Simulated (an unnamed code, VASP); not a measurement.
# AlRu: VASP beside the unnamed code

One calculation is typed for both programs; each brings its own data sets. How far apart do they land? The cell is taken from a series of runs on this material, whose earlier steps may have relaxed, scaled, displaced or heated it; both programs get it as it stands.

Main program and level: unnamed code; plane waves, with VASP 6.6.1 beside it; PBEsol.

## 1. The structure

The structure is trigonal, space group R-3m (No. 166). Conventional cell: a = 4.082 Å, b = 4.082 Å, c = 5.273 Å, α = 90.00°, β = 90.00°, γ = 120.00°. Nearest to Al lie 8 Ru at 2.52 to 2.64 Å. Ru has 8 Al at 2.52 to 2.64 Å nearest. Farther neighbours are not listed.

## 2. The unnamed code: zone-centre phonons, PBEsol

The unnamed code runs on its PAW soft_1 files.

Second derivatives magnify differences that forces hide, and they need a tight electronic threshold.

File input.yaml:

```yaml
crystal:
  lattice:
    - [2.9392597609, 0.0525335066, 0.0525335066]
    - [0.0525335066, 2.9392597609, 0.0525335066]
    - [0.0525335066, 0.0525335066, 2.9392597609]
  atoms:
    - { symbol: Al, position: [0.0, 0.0, 0.0] }
    - { symbol: Ru, position: [0.5, 0.5, 0.5] }
kpoints:
  mp_grid: { grid: [16, 16, 16] }
hamiltonian:
  xc: pbesol
  pseudopotentials: { kind: paw, paw: { folder: soft_1 }, xc_functional: pbe }
scf:
  occupations: { method: methfessel_paxton, width: 0.2 }
output:
  eigenvalues: true
phonons:
  method: dfpt
```

Started as:

```bash
$ dft run input.yaml --threads 4 --pin off --max-ram 10240MiB --backend cpu --events-out ev --progress --plain --runs-dir out
```

Numbers of over 12 decimals in the logs are rounded to 6 here.

What it wrote:

```text
Engine: dft, aarch64-unknown-linux-gnu
Pseudopotentials: kind: paw
Pseudopotential: Al, paw, valence charge 3, recommended cutoff 420 eV (normal), soft_1/Al.paw
Pseudopotential: Ru, paw, valence charge 16, recommended cutoff 420 eV (normal), soft_1/Ru.paw
Functional definition: PBEsol
  exchange = pbesol_x
  correlation = pbesol_c
Crystal: 2 atoms, lattice volume = 25.369 Å³
Basis set: ecut = 420 eV, 467 PW (Γ), exchange–correlation on 40×40×40 points (8 copies of the dense FFT grid, shifted against one another)
Bands: 14, of which v1, the nominal top of the filled ones, is band 10 counted from 1 (9 counted from 0)
Symmetry: 12 space group operations
k-points: 1098 of 4096 (irreducible under 2 space group operations, time reversal used)
Non-local potential: Al, projectors of the file, l = 0: 2, l = 1: 2, l = 2: 1
Non-local potential: Ru, projectors of the file, l = 0: 3, l = 1: 2, l = 2: 2, l = 3: 1
PAW form: soft (Blöchl's): semilocal exchange-correlation on the pseudo side does not see the compensation charge
PAW frozen core: Al, regenerated for the run's functional, and the local potential with it (the file was generated under x = pbe(κ = 0.804, μ = 0.219515), c = pbe(β = 0.066725))
PAW frozen core: Ru, regenerated for the run's functional, and the local potential with it (the file was generated under x = pbe(κ = 0.804, μ = 0.219515), c = pbe(β = 0.066725))
PAW one-centre angular grid: Al, 110 points (default); XC on 64 Gauss nodes
PAW one-centre angular grid: Ru, 590 points (default); XC on 64 Gauss nodes
Initial density: superposition of atomic densities (chi_scale 0.1, normalization cell, long waves kept (reshape's long-wave potential 0.00 eV rms))
Initial wavefunctions: pseudopotential atomic-orbital guess
Functional: x = pbesol(κ = 0.804, μ = 0.123457), c = pbesol(β = 0.046)
SCF iter   1: F=—  HF=-6343.301832 eV  |F-HF|=—  |Δ(HF+E_count)|=         —  Δρ=1.18e-1  dr2=4.10e0  ethr=3.10e-3  ⟨swp⟩=4.9  Hψ=74874  notcnv=0
preconditioner: auto → none  [metal: Δε(μ)=0.006 eV  Ē_g=9.210 eV  σ=0.200 eV  W_gap=0.03  n_scr=6 (ndim 8)  ℏωp=24.5 eV  f_vac=0.000  D(μ)=1.38/eV (n_scr^D=18)  sad-step TF]
SCF iter   2: F=—  HF=-6342.643295 eV  |F-HF|=—  |Δ(HF+E_count)|=   6.59e-1  S|Δr|=    0.00e0  Δρ=7.01e-2  dr2=1.51e0  ethr=3.10e-3  ⟨swp⟩=2.9  Hψ=35503  notcnv=0  defer=75
SCF iter   3: F=—  HF=-6342.280374 eV  |F-HF|=—  |Δ(HF+E_count)|=   3.63e-1  S|Δr|=    0.00e0  Δρ=4.04e-3  dr2=4.21e-3  ethr=3.10e-3  ⟨swp⟩=2.1  Hψ=25732  notcnv=0  defer=75
SCF iter   4: F=—  HF=-6342.279943 eV  |F-HF|=—  |Δ(HF+E_count)|=   4.31e-4  S|Δr|=    0.00e0  Δρ=4.69e-4  dr2=1.53e-5  ethr=2.21e-5  ⟨swp⟩=1.2  Hψ=24471  notcnv=0  defer=75
SCF iter   5: F=—  HF=-6342.279953 eV  |F-HF|=—  |Δ(HF+E_count)|=   9.61e-6  S|Δr|=    0.00e0  Δρ=1.26e-4  dr2=2.22e-6  ethr=8.07e-8  ⟨swp⟩=2.1  Hψ=25418  notcnv=0  defer=75
SCF iter   6: F=—  HF=-6342.279950 eV  |F-HF|=—  |Δ(HF+E_count)|=   3.07e-6  S|Δr|=    0.00e0  Δρ=1.94e-5  dr2=3.02e-8  ethr=1.17e-8  ⟨swp⟩=2.6  Hψ=25869  notcnv=0  defer=75
SCF iter   7: F=—  HF=-6342.279950 eV  |F-HF|=—  |Δ(HF+E_count)|=   4.58e-9  S|Δr|=    0.00e0  Δρ=3.04e-6  dr2=1.75e-9  ethr=1.59e-10  ⟨swp⟩=2.6  Hψ=26436  notcnv=0  defer=75
SCF iter   8: F=-6342.279950 eV  HF=-6342.279950 eV  |F-HF|=9.09e-13  |Δ(HF+E_count)|=  5.57e-10  S|Δr|=    0.00e0  Δρ=1.54e-7  dr2=2.63e-12  ethr=1.00e-12  ⟨swp⟩=4.4  Hψ=76973  notcnv=0
SCF 1 converged in 8 iterations: F = -6342.279950 eV  dr2 = 2.63e-12
  greatest PAW one-centre occupation: 1.000 electrons in one spin orbital (limit 2), on the Ru atom at site 1 (counted from 0), in its partial waves of l = 0
DFPT response loops at Γ: preconditioner auto → Kerker (q_TF=auto, 2.600 Å⁻¹) (partly filled bands, converged f_vac=0.000); β = 1.00, the filter's whole step (`scf.mixing.beta` (0.50) is not read by the response loops under this deck's `scf.mixing.preconditioner`; to damp them name `kerker` or `kerker_dos`, under which they read `scf.mixing.beta`, and type it under 1.00, their step now; both keys bind the ground state too); Broyden in place of MSR1
SCF converged after 8 iterations
Stability not checked: this state was not tested for a lower state beside it, because cold or Methfessel-Paxton smearing, or corrected tetrahedra, fill the levels in a way that the test cannot read (fill_not_monotonic; see scf.lower_state_search)
Free energy (F): -6342.279950 eV
Harris-Foulkes:  -6342.279950 eV  (|F-HF|=9.09e-13)
Internal energy: -6342.278989 eV  (E = F + TS)
E sigma→0 (E₀):  -6342.279710 eV
Entropy (-TS):   -0.000961 eV (-0.480 meV/atom)
Fermi energy:    16.958945 eV
--- Per-component energies (eV) ---
  E_band       = -105.552461
  E_kinetic    = 491.096556
  E_local      = -1761.046344  (includes V_loc(G=0)·N_el)
  E_nonlocal   = 427.961051
  E_hartree    = 638.710168
  E_xc         = -209.406673
  E_vxc        = -247.630365  (∫ρ·V_xc dr)
  E_paw        = -3898.931266  (= ΣΔE_a)
  E_vpaw       = -293.354316  (= ΣTr[D̂ρ^β])
  E_aug_tail   = 0.000643  (compensation charges beyond the density's cutoff)
  E_ewald      = -2030.935560
  E_core_change = 0.272436  (= ΣΔE_core)
  E_smearing   = -0.000961  (= −TS)
  E_closure    = 0.000000  (closes the sum)
  Σ components = -6342.279950   (vs F -6342.279950, Δ=0.00e0)
--- Band table (eV; the first three rows and the last of 1098) ---
  k-point 0: bands = [... 6 lower, 13.0617, 17.0453, 17.0453, 17.3039, 23.2774, 23.2774, 23.3424, 28.2679]
  k-point 1: bands = [... 6 lower, 13.0929, 16.9402, 17.0084, 17.2517, 22.9153, 23.4435, 23.4770, 28.0698]
  k-point 2: bands = [... 6 lower, 13.1718, 16.6643, 16.8174, 17.2103, 22.0547, 23.8971, 23.9025, 27.5448]
  k-point 1097: bands = [... 6 lower, 12.0747, 18.7004, 18.7004, 19.6263, 20.8760, 21.4951, 21.4951, 25.4800]
--- Phonons (Γ-DFPT): 2 representative perturbations + reference, on 1098 of 4096 k-points (Σ response iterations 6) ---
  k mesh reduced under 2 symmetry operations, with k and −k counted as one. Each operation leaves every solved perturbation unchanged. A smaller set is not used because it would not reduce the number of displacements times k-points to solve
  ASR residual: 3.612e-5 → 0.000e0 eV/Å²; symmetrization residual: 1.441e-6 eV/Å²
  ASR residual per site (eV/Å²): 1.48e-5 3.61e-5
  Γ frequencies (cm⁻¹): 0.00 0.00 0.00 299.39 369.21 369.21
  non-analytic LO–TO correction: not included (Born effective charges unavailable; polar crystals: no LO–TO splitting at Γ)
```

Wall time 23 s (4 threads of Arm Neoverse V1, shared host); peak memory 1.2 GiB.

## 3. VASP: zone-centre phonons, PBEsol

The same cell, functional, mesh and smearing now go to VASP, with its own data sets.

Lines of VASP's logs that name or quote its potential files are left out.

File INCAR:

```
SYSTEM = AlRu
PREC = Accurate
ENCUT = 500
EDIFF = 1E-08
NELM = 120
ISMEAR = 1
SIGMA = 0.2
LREAL = .FALSE.
ALGO = Normal
GGA = PS
NBANDS = 14
LASPH = .TRUE.
LORBIT = 11
LWAVE = .FALSE.
LCHARG = .FALSE.
ISIF = 2
IBRION = 8
GGA_COMPAT = .FALSE.
KPAR = 2
```

File POSCAR:

```
AlRu
1.0
    2.9392597609      0.0525335066      0.0525335066
    0.0525335066      2.9392597609      0.0525335066
    0.0525335066      0.0525335066      2.9392597609
Al Ru
1 1
Direct
    0.0000000000      0.0000000000      0.0000000000
    0.5000000000      0.5000000000      0.5000000000
```

File KPOINTS:

```
Automatic mesh
0
Gamma
16 16 16
0 0 0
```

Potentials, in the order of the species: Al and Ru_pv (PBE family, release 64).

Started as:

```bash
$ mpirun -np 2 vasp_std
```

What it wrote:

```text
[banner, memory and clock lines left out]
running    2 mpi-ranks, on    1 nodes
 distrk:  each k-point on    1 cores,    2 groups
 distr:  one band on    1 cores,    1 groups

 POSCAR found type information on POSCAR AlRu
 POSCAR found :  2 types and       2 ions
|                                                                             |
|               ----> ADVICE to this user running VASP <----                  |
|                                                                             |
|     You enforced a specific xc type in the INCAR file but a different       |
|     [... a line on the potential file left out ...]
|     I HOPE YOU KNOW WHAT YOU ARE DOING!                                     |
|                                                                             |

 LDA part: xc-table for (Slater+PW92), standard interpolation
 POSCAR, INCAR and KPOINTS ok, starting setup
 FFT: planning ... GRIDC
 FFT: planning ... GRID_SOFT
 FFT: planning ... GRID
 WAVECAR not read
 entering main loop
       N       E                     dE             d eps       ncg     rms          rms(c)
DAV:   1     0.112589461903E+03    0.11259E+03   -0.92308E+03 12034   0.110E+03
DAV:   2    -0.143740246374E+02   -0.12696E+03   -0.12147E+03 12954   0.317E+02
DAV:   3    -0.162292039251E+02   -0.18552E+01   -0.18453E+01 14274   0.407E+01
DAV:   4    -0.162442703554E+02   -0.15066E-01   -0.15063E-01 14588   0.371E+00
DAV:   5    -0.162445541305E+02   -0.28378E-03   -0.28376E-03 14938   0.447E-01    0.148E+01
DAV:   6    -0.155332185819E+02    0.71134E+00   -0.29485E+00 12162   0.199E+01    0.255E+00
DAV:   7    -0.154651800678E+02    0.68039E-01   -0.21144E-01 12720   0.543E+00    0.238E+00
DAV:   8    -0.154469367937E+02    0.18243E-01   -0.19395E-02 15246   0.109E+00    0.227E-01
DAV:   9    -0.154467776697E+02    0.15912E-03   -0.64356E-04 14100   0.160E-01    0.148E-01
DAV:  10    -0.154467696840E+02    0.79857E-05   -0.32879E-05 15124   0.685E-02    0.158E-02
DAV:  11    -0.154467675408E+02    0.21432E-05   -0.55315E-06 14862   0.297E-02    0.102E-02
DAV:  12    -0.154467673672E+02    0.17361E-06   -0.24318E-07 14838   0.558E-03    0.184E-03
DAV:  13    -0.154467672642E+02    0.10294E-06   -0.82434E-09 11564   0.950E-04    0.513E-04
DAV:  14    -0.154467672392E+02    0.25010E-07   -0.78785E-10 10464   0.290E-04    0.391E-05
DAV:  15    -0.154467672411E+02   -0.19038E-08   -0.14916E-10 10014   0.114E-04
   1 F= -.15446767E+02 E0= -.15446446E+02  d E =-.963516E-03
 Linear response reoptimize wavefunctions to high precision
DAV:   1    -0.154467672408E+02    0.31810E-09   -0.43101E-11 10362   0.639E-05
DAV:   2    -0.154467672408E+02    0.81855E-11   -0.11658E-11  8790   0.242E-05
 Linear response DOF=           2
 Linear response progress:
  Degree of freedom:   1/  2
       N       E                     dE             d eps       ncg     rms          rms(c)
RMM:   1    -0.668179062346E-02   -0.66818E-02    0.53074E-03 57044   0.119E+00
RMM:   2    -0.627081081033E-02    0.41098E-03   -0.45680E-04 46456   0.158E-01    0.635E-02
RMM:   3    -0.621681771457E-02    0.53993E-04   -0.17685E-04 45621   0.832E-02    0.302E-02
RMM:   4    -0.629125897428E-02   -0.74441E-04   -0.89692E-05 49131   0.556E-02    0.736E-03
RMM:   5    -0.629831625164E-02   -0.70573E-05   -0.27791E-06 47444   0.157E-02    0.194E-03
RMM:   6    -0.630210627623E-02   -0.37900E-05   -0.23697E-07 53538   0.420E-03    0.852E-04
RMM:   7    -0.630091133214E-02    0.11949E-05   -0.25552E-08 50268   0.119E-03    0.128E-04
RMM:   8    -0.630121479084E-02   -0.30346E-06   -0.44225E-09 52907   0.334E-04    0.841E-05
RMM:   9    -0.630129057724E-02   -0.75786E-07   -0.47585E-10 55497   0.101E-04    0.358E-05
RMM:  10    -0.630129613672E-02   -0.55595E-08   -0.53353E-10 56424   0.277E-05    0.406E-06
 first order change of Fermi-energy  -0.18297E-03
 force on displaced ion       1 direction 1 :  -9.556   1.234   1.234
 Linear response progress:
  Degree of freedom:   2/  2
       N       E                     dE             d eps       ncg     rms          rms(c)
RMM:   1    -0.539205611223E+00   -0.53921E+00    0.37275E+00 31578   0.645E+01
RMM:   2    -0.649236754530E+00   -0.11003E+00   -0.11723E-01 45406   0.308E+00    0.164E-01
RMM:   3    -0.649227813969E+00    0.89406E-05   -0.20781E-03 54314   0.368E-01    0.928E-02
RMM:   4    -0.648598336953E+00    0.62948E-03   -0.23497E-04 54999   0.148E-01    0.227E-02
RMM:   5    -0.648512793880E+00    0.85543E-04   -0.19201E-05 58725   0.377E-02    0.994E-03
RMM:   6    -0.648452726478E+00    0.60067E-04   -0.21871E-06 60377   0.120E-02    0.122E-03
RMM:   7    -0.648450782052E+00    0.19444E-05   -0.40080E-07 59726   0.299E-03    0.434E-04
RMM:   8    -0.648451915296E+00   -0.11332E-05   -0.24147E-07 60727   0.132E-03    0.108E-04
RMM:   9    -0.648452939783E+00   -0.10245E-05   -0.18210E-07 65600   0.487E-04    0.604E-05
RMM:  10    -0.648453945975E+00   -0.10062E-05   -0.90093E-08 64446   0.253E-04    0.119E-05
RMM:  11    -0.648453822322E+00    0.12365E-06   -0.54018E-08 64151   0.145E-04    0.485E-06
RMM:  12    -0.648453786527E+00    0.35796E-07   -0.29643E-08 62647   0.950E-05    0.135E-06
RMM:  13    -0.648453784039E+00    0.24878E-08   -0.18437E-08 64236   0.648E-05    0.790E-07
 first order change of Fermi-energy  -0.40111E-03
 force on displaced ion       2 direction 1 :  -9.547   1.232   1.232
 Linear response finished
```

Hardware: 2 MPI ranks of Intel Xeon Platinum 8488C (Sapphire Rapids), shared host.

OUTCAR, selected parts (step 3):

```text
ion  position               nearest neighbor table
   1  0.000  0.000  0.000-   2 2.52   2 2.52   2 2.52   2 2.52   2 2.52   2 2.52   2 2.64   2 2.64

  LATTYP: Found a trigonal (rhomboedric) cell.
 ALAT       =     2.9401985444
 COS(alpha) =     0.0360424979

 Subroutine GETGRP returns: Found 12 space group operations
 (whereof 12 operations were pure point group operations)

The static configuration has the point symmetry D_3d.

 Found    417 irreducible k-points:

   k-points           NKPTS =    417   k-points in BZ     NKDIM =    417   number of bands    NBANDS=     14

   dimension x,y,z NGX =    24 NGY =   24 NGZ =   24
   dimension x,y,z NGXF=    48 NGYF=   48 NGZF=   48

   ENCUT  =  500.0 eV  36.75 Ry    6.06 a.u.   5.36  5.36  5.36*2*pi/ulx,y,z

   NELECT =      17.0000    total number of electrons

 k-points in reciprocal lattice and weights: Automatic mesh
   0.00000000  0.00000000  0.00000000       0.000
   0.06250000 -0.00000000 -0.00000000       0.001
   0.12500000 -0.00000000 -0.00000000       0.001
   0.18750000 -0.00000000 -0.00000000       0.001
   0.25000000 -0.00000000 -0.00000000       0.001
   0.31250000 -0.00000000 -0.00000000       0.001
   0.37500000 -0.00000000 -0.00000000       0.001
   0.43750000 -0.00000000 -0.00000000       0.001
   0.50000000 -0.00000000 -0.00000000       0.001
[...]
-0.43750000  0.50000000  0.43750000       0.001
   0.50000000  0.50000000  0.50000000       0.000

 average (electrostatic) potential at core
       1 -67.4008       2 -67.2481

  Total        1.5623921      1.5623921      1.5623921     -0.7713694     -0.7713694     -0.7713694
  in kB       98.6729598     98.6729598     98.6729598    -48.7158770    -48.7158770    -48.7158770
  external PRESSURE =      98.6729598 kB  Pullay stress =       0.0000000 kB

  energy-cutoff  :      500.00
  volume of cell :       25.37
      direct lattice vectors                 reciprocal lattice vectors
     2.939259761  0.052533507  0.052533507     0.340435398 -0.005977774 -0.005977774
     0.052533507  2.939259761  0.052533507    -0.005977774  0.340435398 -0.005977774
     0.052533507  0.052533507  2.939259761    -0.005977774 -0.005977774  0.340435398

 POSITION                                       TOTAL-FORCE (eV/Angst)
 -----------------------------------------------------------------------------------
      0.00000      0.00000      0.00000         0.000000     -0.000000      0.000000
      1.52216      1.52216      1.52216        -0.000000      0.000000      0.000000
 -----------------------------------------------------------------------------------
    total drift:                                0.000000     -0.000000     -0.000000

 Eigenvectors and eigenvalues of the dynamical matrix
 ----------------------------------------------------

   1 f  =   11.126537 THz    69.910092 2PiTHz  371.141313 cm-1    46.015637 meV
             X         Y         Z           dx          dy          dz
      0.000000  0.000000  0.000000    -0.569845    0.673755   -0.103910
      1.522163  1.522163  1.522163     0.294273   -0.347933    0.053660

   2 f  =   11.126537 THz    69.910092 2PiTHz  371.141313 cm-1    46.015637 meV
             X         Y         Z           dx          dy          dz
      0.000000  0.000000  0.000000    -0.448985   -0.269008    0.717993
      1.522163  1.522163  1.522163     0.231860    0.138918   -0.370778

   3 f  =    9.017986 THz    56.661678 2PiTHz  300.807639 cm-1    37.295377 meV
             X         Y         Z           dx          dy          dz
      0.000000  0.000000  0.000000     0.512967    0.512967    0.512967
      1.522163  1.522163  1.522163    -0.264949   -0.264949   -0.264949

   4 f/i=    0.001230 THz     0.007731 2PiTHz    0.041041 cm-1     0.005088 meV
             X         Y         Z           dx          dy          dz
      0.000000  0.000000  0.000000     0.264949    0.264949    0.264949
      1.522163  1.522163  1.522163     0.512967    0.512967    0.512967

   5 f/i=    0.002341 THz     0.014712 2PiTHz    0.078104 cm-1     0.009684 meV
             X         Y         Z           dx          dy          dz
      0.000000  0.000000  0.000000    -0.357516    0.275729    0.081787
      1.522163  1.522163  1.522163    -0.692312    0.533936    0.158376

   6 f/i=    0.002341 THz     0.014712 2PiTHz    0.078104 cm-1     0.009684 meV
             X         Y         Z           dx          dy          dz
      0.000000  0.000000  0.000000     0.111973    0.253632   -0.365604
      1.522163  1.522163  1.522163     0.216830    0.491145   -0.707975

 ELASTIC MODULI CONTR FROM IONIC RELAXATION (kBar)
 Direction    XX          YY          ZZ          XY          YZ          ZX
 --------------------------------------------------------------------------------
 XX           0.0000      0.0000      0.0000      0.0000      0.0000      0.0000
 YY           0.0000      0.0000      0.0000      0.0000      0.0000      0.0000
 ZZ           0.0000      0.0000      0.0000      0.0000      0.0000      0.0000
 XY           0.0000      0.0000      0.0000      0.0000      0.0000      0.0000
 YZ           0.0000      0.0000      0.0000      0.0000      0.0000      0.0000
 ZX           0.0000      0.0000      0.0000      0.0000      0.0000      0.0000
 --------------------------------------------------------------------------------
```

## 4. Side by side

Known differences besides the potentials themselves: the data sets hold 19 valence electrons in the unnamed code (on its PAW soft_1 files) and 17 in VASP; the cutoff is 420 eV in the unnamed code and 500 eV in VASP; the unnamed code makes its cores anew for this functional, VASP keeps those of its PBE data sets. Total energies have different zeros and are not compared.

The two programs side by side:

```csv
quantity,unnamed code,VASP,difference
optical mode 1 (cm⁻¹),299.4,300.8,-0.47 %
optical mode 2 to 3 (cm⁻¹),369.2,371.1,-0.52 %
```

Modes are paired by rising frequency, not by their patterns, so a pair may set unlike modes beside each other; they are those without the splitting of longitudinal modes.

## 5. Outcome

| Property | Result |
| --- | --- |
| r.m.s. difference of the optical zone-centre modes, each program's sorted by frequency (zone-centre phonons, PBEsol) | 1.8 cm⁻¹ |
| difference in optical mode 2 to 3 (zone-centre phonons, PBEsol) | -0.5 % |

The r.m.s. difference of the optical zone-centre modes, each program's sorted by frequency is 1.8 cm⁻¹ (zone-centre phonons, PBEsol). The data sets hold unlike numbers of valence electrons (19 in the unnamed code and 17 in VASP), so part of the differences may come from the potentials. Among the rows given in per cent, the largest difference of the zone-centre phonons, PBEsol pair is in optical mode 2 to 3, -0.5 %. Such differences can come from data sets, numerical settings and the points named under the comparisons, not from the functional's error against experiment.

[Lines on the potential files, build, host, timing and source positions are cut from VASP's logs without a mark.]

[Logs are printed without paths, hosts, clocks, repeated set-up lines and the standing remarks that a program may print on its own settings, such as how far it seeks lower states.]

[Hosts, paths, dates, database ids (printed as entryN), source tags and the programs' standing remarks are cut or masked in the printed files.]

[VASP runs that did not converge can be left out without a line of their own.]
